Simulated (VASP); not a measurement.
# FeP: magnetic moments, functional by functional

How much do the magnetic moments of FeP depend on the functional? The starting structure is a measured crystal structure from the Crystallography Open Database. The reference starts from antiferromagnetic moments, in one pattern that fits into this cell.

Method: Kohn-Sham DFT with plane waves and PAW; PBEsol, LDA, PBE, r2SCAN and PBEsol + spin-orbit coupling, in VASP 6.6.1.

## Step 1: The structure

The structure is orthorhombic, space group Pnma (No. 62). The conventional cell has a = 5.187 Å, b = 3.093 Å, c = 5.793 Å, α = 90.00°, β = 90.00°, γ = 90.00°. Fe has 6 P at 2.26 to 2.35 Å nearest. Nearest to P lie 6 Fe at 2.26 to 2.35 Å. Farther neighbours are not listed.

Structure file:

```cif
data_structure
_symmetry_space_group_name_H-M 'P 1'
_symmetry_Int_Tables_number 1
_cell_length_a 5.1870
_cell_length_b 3.0930
_cell_length_c 5.7930
_cell_angle_alpha 90.000
_cell_angle_beta 90.000
_cell_angle_gamma 90.000
_cell_volume 92.94
loop_
_atom_site_label
_atom_site_type_symbol
_atom_site_fract_x
_atom_site_fract_y
_atom_site_fract_z
_atom_site_occupancy
Fe1 Fe 0.49500 0.75000 0.30000 1
Fe2 Fe 0.50500 0.25000 0.70000 1
Fe3 Fe 0.00500 0.25000 0.80000 1
Fe4 Fe 0.99500 0.75000 0.20000 1
P5 P 0.31000 0.75000 0.93000 1
P6 P 0.69000 0.25000 0.07000 1
P7 P 0.19000 0.25000 0.43000 1
P8 P 0.81000 0.75000 0.57000 1
```

## Step 2: Run with PBEsol

PBEsol restores the gradient expansion of exchange and is tuned for the cells of solids.

INCAR

```
SYSTEM = FeP
PREC = Accurate
ENCUT = 400
EDIFF = 1E-06
NELM = 150
ISMEAR = 1
SIGMA = 0.15
LREAL = .FALSE.
ALGO = Normal
GGA = PS
NBANDS = 38
ISPIN = 2
MAGMOM = 3 -3 3 -3 0 0 0 0
LMAXMIX = 4
LORBIT = 11
LWAVE = .FALSE.
LCHARG = .FALSE.
KPAR = 4
```

POSCAR

```
FeP
1.0
    5.1870000000      0.0000000000      0.0000000000
    0.0000000000      3.0930000000      0.0000000000
    0.0000000000      0.0000000000      5.7930000000
Fe P
4 4
Direct
    0.4950000000      0.7500000000      0.3000000000
    0.5050000000      0.2500000000      0.7000000000
    0.0050000000      0.2500000000      0.8000000000
    0.9950000000      0.7500000000      0.2000000000
    0.3100000000      0.7500000000      0.9300000000
    0.6900000000      0.2500000000      0.0700000000
    0.1900000000      0.2500000000      0.4300000000
    0.8100000000      0.7500000000      0.5700000000
```

KPOINTS

```
Automatic mesh
0
Gamma
6 10 6
0 0 0
```

The projector-augmented-wave data sets are Fe and P (PBE family, release 64).

Run with:

```bash
$ mpirun -np 4 vasp_std
```

Output:

```text
[banner, memory and clock lines left out]
running    4 mpi-ranks, on    1 nodes
 distrk:  each k-point on    1 cores,    4 groups
 distr:  one band on    1 cores,    1 groups

 POSCAR found type information on POSCAR FeP
 POSCAR found :  2 types and       8 ions
|                                                                             |
|               ----> ADVICE to this user running VASP <----                  |
|                                                                             |
|     You enforced a specific xc type in the INCAR file but a different       |
|     [... a line on the potential file left out ...]
|     I HOPE YOU KNOW WHAT YOU ARE DOING!                                     |
|                                                                             |

 LDA part: xc-table for (Slater+PW92), standard interpolation
 POSCAR, INCAR and KPOINTS ok, starting setup
 FFT: planning ... GRIDC
 FFT: planning ... GRID_SOFT
 FFT: planning ... GRID
 WAVECAR not read
 entering main loop
       N       E                     dE             d eps       ncg     rms          rms(c)
DAV:   1     0.366970651072E+03    0.36697E+03   -0.18105E+04 14592   0.125E+03
DAV:   2    -0.330913494773E+02   -0.40006E+03   -0.38022E+03 14592   0.334E+02
DAV:   3    -0.688302674949E+02   -0.35739E+02   -0.33698E+02 17446   0.113E+02
DAV:   4    -0.708173521133E+02   -0.19871E+01   -0.19646E+01 19970   0.266E+01
DAV:   5    -0.708796133573E+02   -0.62261E-01   -0.62223E-01 20396   0.452E+00    0.355E+01
DAV:   6    -0.769411165416E+02   -0.60615E+01   -0.11612E+02 21490   0.133E+02    0.337E+01
DAV:   7    -0.643268820038E+02    0.12614E+02   -0.52067E+01 17456   0.107E+02    0.102E+01
DAV:   8    -0.647783268639E+02   -0.45144E+00   -0.74892E+00 18412   0.130E+01    0.469E+00
DAV:   9    -0.645936221301E+02    0.18470E+00   -0.61829E-01 22054   0.878E+00    0.178E+00
DAV:  10    -0.645927237489E+02    0.89838E-03   -0.51059E-02 16960   0.153E+00    0.884E-01
DAV:  11    -0.645872556261E+02    0.54681E-02   -0.64530E-03 23146   0.722E-01    0.203E-01
DAV:  12    -0.645872230513E+02    0.32575E-04   -0.78240E-04 20428   0.213E-01    0.117E-01
DAV:  13    -0.645872145340E+02    0.85173E-05   -0.49122E-05 20956   0.767E-02    0.731E-02
DAV:  14    -0.645872041672E+02    0.10367E-04   -0.33290E-05 22812   0.494E-02    0.316E-02
DAV:  15    -0.645872045953E+02   -0.42808E-06   -0.10946E-05 20002   0.291E-02    0.145E-02
DAV:  16    -0.645872051187E+02   -0.52339E-06   -0.22197E-06 11060   0.132E-02
   1 F= -.64587205E+02 E0= -.64590292E+02  d E =0.926054E-02  mag=    -0.0000
```

It took 3.9 min on 4 MPI ranks of AMD EPYC 7R43, shared host; peak memory 1.5 GiB.

The logs omit lines about the potential files and the build; timing stands in the text.

Parts of OUTCAR (step 2):

```text
ion  position               nearest neighbor table
   1  0.495  0.750  0.300-   8 2.26   6 2.28   6 2.28   7 2.34   7 2.34   5 2.35   4 2.66   4 2.66
                             2 2.79   2 2.79
   2  0.505  0.250  0.700-   7 2.26   5 2.28   5 2.28   8 2.34   8 2.34   6 2.35   3 2.66   3 2.66
                             1 2.79   1 2.79
   3  0.005  0.250  0.800-   6 2.26   8 2.28   8 2.28   5 2.34   5 2.34   7 2.35   2 2.66   2 2.66
                             4 2.79   4 2.79
   4  0.995  0.750  0.200-   5 2.26   7 2.28   7 2.28   6 2.34   6 2.34   8 2.35   1 2.66   1 2.66
                             3 2.79   3 2.79
   5  0.310  0.750  0.930-   4 2.26   2 2.28   2 2.28   3 2.34   3 2.34   1 2.35   6 2.63   6 2.63

  LATTYP: Found a simple orthorhombic cell.
 ALAT       =     3.0930000000
 B/A-ratio  =     1.6770126091
 C/A-ratio  =     1.8729388943

 Subroutine GETGRP returns: Found  8 space group operations
 (whereof  2 operations were pure point group operations)

The static configuration has the point symmetry S_2 .
 The point group associated with its full space group is D_2h.

 Found     96 irreducible k-points:

   k-points           NKPTS =     96   k-points in BZ     NKDIM =     96   number of bands    NBANDS=     38

   dimension x,y,z NGX =    36 NGY =   20 NGZ =   40
   dimension x,y,z NGXF=    72 NGYF=   40 NGZF=   80

   ENCUT  =  400.0 eV  29.40 Ry    5.42 a.u.   8.46  5.04  9.45*2*pi/ulx,y,z

   NELECT =      52.0000    total number of electrons

 k-points in reciprocal lattice and weights: Automatic mesh
   0.00000000  0.00000000  0.00000000       0.003
   0.16666667  0.00000000  0.00000000       0.006
   0.33333333  0.00000000  0.00000000       0.006
   0.50000000  0.00000000  0.00000000       0.003
   0.00000000  0.10000000  0.00000000       0.006
   0.16666667  0.10000000  0.00000000       0.011
   0.33333333  0.10000000  0.00000000       0.011
   0.50000000  0.10000000  0.00000000       0.006
   0.00000000  0.20000000  0.00000000       0.006
[...]
0.33333333  0.50000000  0.50000000       0.006
   0.50000000  0.50000000  0.50000000       0.003

 average (electrostatic) potential at core
       1 -39.9611       2 -39.9611       3 -39.9611       4 -39.9611       5 -80.1179
       6 -80.1179       7 -80.1179       8 -80.1179

 E-fermi :   8.9854

 spin component 1
 k-point     1 :       0.0000    0.0000    0.0000
  band No.  band energies     occupation
    ...
     23       8.0943      1.00000
     24       8.4249      1.00000
     25       8.4645      1.00001
     26       8.8397      1.02192
     27       8.8757      0.97052
     28       9.5338     -0.00000
     29      10.6446     -0.00000
     30      10.7378     -0.00000
     31      11.9482     -0.00000
     32      12.0762      0.00000
    ...

 k-point     2 :       0.1667    0.0000    0.0000
  band No.  band energies     occupation
    ...
     22       8.1401      1.00000
     23       8.2696      1.00000
     24       8.4995      1.00002
     25       8.6335      1.00224
     26       8.8760      0.96984
     27       9.0185      0.31826
     28       9.5586     -0.00000
     29      10.8242     -0.00000
     30      10.8992     -0.00000
     31      11.5077     -0.00000
    ...

 k-point     3 :       0.3333    0.0000    0.0000
  band No.  band energies     occupation
    ...
     22       8.1226      1.00000
     23       8.3717      1.00000
     24       8.5434      1.00013
     25       8.6694      1.00557
     26       8.8013      1.03546
     27       9.6473     -0.00000
     28       9.8134     -0.00000
     29      10.5680     -0.00000
     30      11.1506     -0.00000
     31      11.6527     -0.00000
    ...

 k-point     4 :       0.5000    0.0000    0.0000
  band No.  band energies     occupation
    ...
     22       8.0036      1.00000
     23       8.5642      1.00026
     24       8.5670      1.00029
     25       8.6477      1.00327
     26       8.6579      1.00423
     27       9.8051     -0.00000
     28      10.0462     -0.00000
     29      10.7588     -0.00000
     30      10.8068     -0.00000
     31      11.5187     -0.00000
    ...

 k-point     5 :       0.0000    0.1000    0.0000
  band No.  band energies     occupation
    ...
     23       8.3884      1.00000
     24       8.4430      1.00000
     25       8.5557      1.00019
     26       8.7614      1.02793
     27       8.8783      0.96483
     28       9.5810     -0.00000
     29      10.6114     -0.00000
     30      10.8758     -0.00000
     31      11.3927     -0.00000
     32      11.6117     -0.00000
    ...

 k-point     6 :       0.1667    0.1000    0.0000
  band No.  band energies     occupation
    ...
     23       8.3147      1.00000
     24       8.5395      1.00011
     25       8.6594      1.00438
     26       8.8663      0.98851
     27       8.9458      0.71525
     28       9.6102     -0.00000
     29      10.8349     -0.00000
     30      10.9975     -0.00000
     31      11.3442     -0.00000
     32      11.5575     -0.00000
    ...

  Total       -7.2339160     -6.8347526     -7.3967228     -0.0000000      0.0000000      0.0000000
  in kB     -124.7051375   -117.8239786   -127.5117575     -0.0000000      0.0000000      0.0000000
  external PRESSURE =    -123.3469578 kB  Pullay stress =       0.0000000 kB

  energy-cutoff  :      400.00
  volume of cell :       92.94
      direct lattice vectors                 reciprocal lattice vectors
     5.187000000  0.000000000  0.000000000     0.192789666  0.000000000  0.000000000
     0.000000000  3.093000000  0.000000000     0.000000000  0.323310702  0.000000000
     0.000000000  0.000000000  5.793000000     0.000000000  0.000000000  0.172622130

 POSITION                                       TOTAL-FORCE (eV/Angst)
 -----------------------------------------------------------------------------------
      2.56756      2.31975      1.73790         0.177852      0.000000     -0.214389
      2.61944      0.77325      4.05510        -0.177852     -0.000000      0.214389
      0.02594      0.77325      4.63440        -0.177852     -0.000000     -0.214389
      5.16106      2.31975      1.15860         0.177852      0.000000      0.214389
      1.60797      2.31975      5.38749        -0.161948      0.000000      0.146832
      3.57903      0.77325      0.40551         0.161948     -0.000000     -0.146832
      0.98553      0.77325      2.49099         0.161948      0.000000      0.146832
      4.20147      2.31975      3.30201        -0.161948      0.000000     -0.146832
 -----------------------------------------------------------------------------------
    total drift:                                0.000000     -0.000000     -0.000000

  FREE ENERGIE OF THE ION-ELECTRON SYSTEM (eV)
  ---------------------------------------------------
  free  energy   TOTEN  =       -64.5872051187 eV

  energy  without entropy=      -64.5964656550  energy(sigma->0) =      -64.59029196

 total charge
# of ion       s       p       d       tot
------------------------------------------
    1        0.430   0.633   6.559   7.622
    2        0.430   0.633   6.559   7.622
    3        0.430   0.633   6.559   7.622
    4        0.430   0.633   6.559   7.622
    5        1.013   1.412   0.000   2.425
    6        1.013   1.412   0.000   2.425
    7        1.013   1.412   0.000   2.425
    8        1.013   1.412   0.000   2.425
--------------------------------------------------
tot          5.770   8.181  26.236  40.186

 magnetization (x)
# of ion       s       p       d       tot
------------------------------------------
    1        0.009   0.008   0.692   0.709
    2       -0.009  -0.008  -0.692  -0.709
    3        0.009   0.008   0.692   0.709
    4       -0.009  -0.008  -0.692  -0.709
    5        0.002  -0.001   0.000   0.001
    6       -0.002   0.001   0.000  -0.001
    7        0.002  -0.001   0.000   0.001
    8       -0.002   0.001   0.000  -0.001
--------------------------------------------------
tot          0.000   0.000   0.000   0.000

[... 1 further part left out ...]
```

The PAW data sets were made with PBE, which is usual practice but a small mismatch for other functionals. At this level the cell is under a tension of 12.3 GPa, so at these settings it is away from equilibrium.

PBEsol: the moments inside the Fe spheres have a mean size of 0.71 μB, and the cell carries 0.00 μB, with no gap.

## Step 3: Run with LDA

LDA, the lowest rung, knows the local density alone.

Edit INCAR of step 2 so:

```diff
@@ -9,3 +9,3 @@
 ALGO = Normal
-GGA = PS
+GGA = CA
 NBANDS = 38
```

POSCAR is that of step 2.

KPOINTS is that of step 2.

The projector-augmented-wave data sets are Fe and P (LDA family, release 64).

Run with:

```bash
$ mpirun -np 4 vasp_std
```

Output:

```text
[banner, memory and clock lines left out]
running    4 mpi-ranks, on    1 nodes
[...]
LDA part: xc-table for (Slater(with rela. corr.)+CA(PZ))
 , standard interpolation
 POSCAR, INCAR and KPOINTS ok, starting setup
[...]
entering main loop
       N       E                     dE             d eps       ncg     rms          rms(c)
DAV:   1     0.374892485545E+03    0.37489E+03   -0.17969E+04 14592   0.127E+03
DAV:   2    -0.335537941344E+02   -0.40845E+03   -0.38868E+03 14592   0.340E+02
DAV:   3    -0.707499254384E+02   -0.37196E+02   -0.34944E+02 17774   0.118E+02
DAV:   4    -0.728936609804E+02   -0.21437E+01   -0.21191E+01 20930   0.287E+01
[...]
DAV:  14    -0.674958703544E+02    0.18383E-04   -0.37185E-05 22852   0.430E-02    0.370E-02
DAV:  15    -0.674958687182E+02    0.16362E-05   -0.14834E-05 20740   0.306E-02    0.176E-02
DAV:  16    -0.674958687881E+02   -0.69924E-07   -0.22438E-06 10930   0.156E-02
   1 F= -.67495869E+02 E0= -.67499922E+02  d E =0.121584E-01  mag=    -0.0000
```

Wall time 3.5 min (4 MPI ranks); peak memory 1.4 GiB.

OUTCAR, selected parts (step 3):

```text
  Total      -10.7816547     -9.5198035    -10.6573201      0.0000000      0.0000000      0.0000000
  in kB     -185.8644381   -164.1114450   -183.7210396      0.0000000      0.0000000      0.0000000
  external PRESSURE =    -177.8989742 kB  Pullay stress =       0.0000000 kB

 POSITION                                       TOTAL-FORCE (eV/Angst)
 -----------------------------------------------------------------------------------
      2.56756      2.31975      1.73790         0.201759     -0.000000     -0.291970
      2.61944      0.77325      4.05510        -0.201759      0.000000      0.291970
      0.02594      0.77325      4.63440        -0.201759      0.000000     -0.291970
      5.16106      2.31975      1.15860         0.201759      0.000000      0.291970
      1.60797      2.31975      5.38749        -0.254467     -0.000000      0.112395
      3.57903      0.77325      0.40551         0.254467     -0.000000     -0.112395
      0.98553      0.77325      2.49099         0.254467     -0.000000      0.112395
      4.20147      2.31975      3.30201        -0.254467     -0.000000     -0.112395
 -----------------------------------------------------------------------------------
    total drift:                                0.000000     -0.000000     -0.000000

  FREE ENERGIE OF THE ION-ELECTRON SYSTEM (eV)
  ---------------------------------------------------
  free  energy   TOTEN  =       -67.4958687881 eV

  energy  without entropy=      -67.5080272010  energy(sigma->0) =      -67.49992159

 magnetization (x)
# of ion       s       p       d       tot
------------------------------------------
    1        0.007   0.006   0.562   0.575
    2       -0.007  -0.006  -0.562  -0.575
    3        0.007   0.006   0.562   0.575
    4       -0.007  -0.006  -0.562  -0.575
    5        0.002  -0.001   0.000   0.000
    6       -0.002   0.001   0.000  -0.000
    7        0.002  -0.001   0.000   0.000
    8       -0.002   0.001   0.000  -0.000
--------------------------------------------------
tot          0.000   0.000   0.000   0.000

[... 2 parts as in an earlier step ...]

[... 1 further part left out ...]
[key lines of the parts left out:]
E-fermi :   8.9751
```

LDA: the moments inside the Fe spheres have a mean size of 0.57 μB, and the cell carries 0.00 μB, with no gap.

## Step 4: Run with PBE

PBE, the usual starting point, adds the gradient of the density.

Edit INCAR of step 3 so:

```diff
@@ -9,3 +9,3 @@
 ALGO = Normal
-GGA = CA
+GGA = PE
 NBANDS = 38
```

POSCAR is that of step 3.

KPOINTS is that of step 3.

Potentials, in the order of the species: Fe and P (PBE family, release 64).

Run with:

```bash
$ mpirun -np 4 vasp_std
```

Output:

```text
[banner, memory and clock lines left out]
running    4 mpi-ranks, on    1 nodes
[...]
LDA part: xc-table for (Slater+PW92), standard interpolation
 POSCAR, INCAR and KPOINTS ok, starting setup
[...]
entering main loop
       N       E                     dE             d eps       ncg     rms          rms(c)
DAV:   1     0.371624852597E+03    0.37162E+03   -0.18144E+04 14592   0.125E+03
DAV:   2    -0.275529326465E+02   -0.39918E+03   -0.37939E+03 14592   0.334E+02
DAV:   3    -0.631975227164E+02   -0.35645E+02   -0.33603E+02 17358   0.113E+02
DAV:   4    -0.651869394703E+02   -0.19894E+01   -0.19667E+01 19958   0.265E+01
[...]
DAV:  14    -0.594174132552E+02    0.38513E-05   -0.32785E-05 22844   0.564E-02    0.302E-02
DAV:  15    -0.594174153009E+02   -0.20456E-05   -0.13295E-05 21778   0.343E-02    0.143E-02
DAV:  16    -0.594174158754E+02   -0.57457E-06   -0.20161E-06 10518   0.156E-02
   1 F= -.59417416E+02 E0= -.59420366E+02  d E =0.885129E-02  mag=    -0.0000
```

The job ended after 2.4 min (4 MPI ranks; peak memory 1.5 GiB).

From OUTCAR (step 4):

```text
  Total       -2.8510052     -2.9084035     -3.1647532      0.0000000      0.0000000      0.0000000
  in kB      -49.1483439    -50.1378308    -54.5570312      0.0000000      0.0000000      0.0000000
  external PRESSURE =     -51.2810686 kB  Pullay stress =       0.0000000 kB

 POSITION                                       TOTAL-FORCE (eV/Angst)
 -----------------------------------------------------------------------------------
      2.56756      2.31975      1.73790         0.170207     -0.000000     -0.192345
      2.61944      0.77325      4.05510        -0.170207     -0.000000      0.192345
      0.02594      0.77325      4.63440        -0.170207      0.000000     -0.192345
      5.16106      2.31975      1.15860         0.170207     -0.000000      0.192345
      1.60797      2.31975      5.38749        -0.110359      0.000000      0.168438
      3.57903      0.77325      0.40551         0.110359     -0.000000     -0.168438
      0.98553      0.77325      2.49099         0.110359      0.000000      0.168438
      4.20147      2.31975      3.30201        -0.110359     -0.000000     -0.168438
 -----------------------------------------------------------------------------------
    total drift:                                0.000000     -0.000000     -0.000000

  FREE ENERGIE OF THE ION-ELECTRON SYSTEM (eV)
  ---------------------------------------------------
  free  energy   TOTEN  =       -59.4174158754 eV

  energy  without entropy=      -59.4262671688  energy(sigma->0) =      -59.42036631

 magnetization (x)
# of ion       s       p       d       tot
------------------------------------------
    1        0.009   0.009   0.731   0.749
    2       -0.009  -0.009  -0.731  -0.749
    3        0.009   0.009   0.731   0.749
    4       -0.009  -0.009  -0.731  -0.749
    5        0.002  -0.001   0.000   0.001
    6       -0.002   0.001   0.000  -0.001
    7        0.002  -0.001   0.000   0.001
    8       -0.002   0.001   0.000  -0.001
--------------------------------------------------
tot          0.000   0.000   0.000   0.000

[... 2 parts as in an earlier step ...]

[... 1 further part left out ...]
[key lines of the parts left out:]
E-fermi :   9.0917
```

PBE: the moments inside the Fe spheres have a mean size of 0.75 μB, and the cell carries 0.00 μB, with no gap.

[end of part 1 of 2]

[Lines on the potential files, build, host, timing and source positions are cut from VASP's logs without a mark.]

[Logs are printed without paths, hosts, clocks, repeated set-up lines and the standing remarks that a program may print on its own settings, such as how far it seeks lower states.]

[Hosts, paths, dates, database ids (printed as entryN), source tags and the programs' standing remarks are cut or masked in the printed files.]
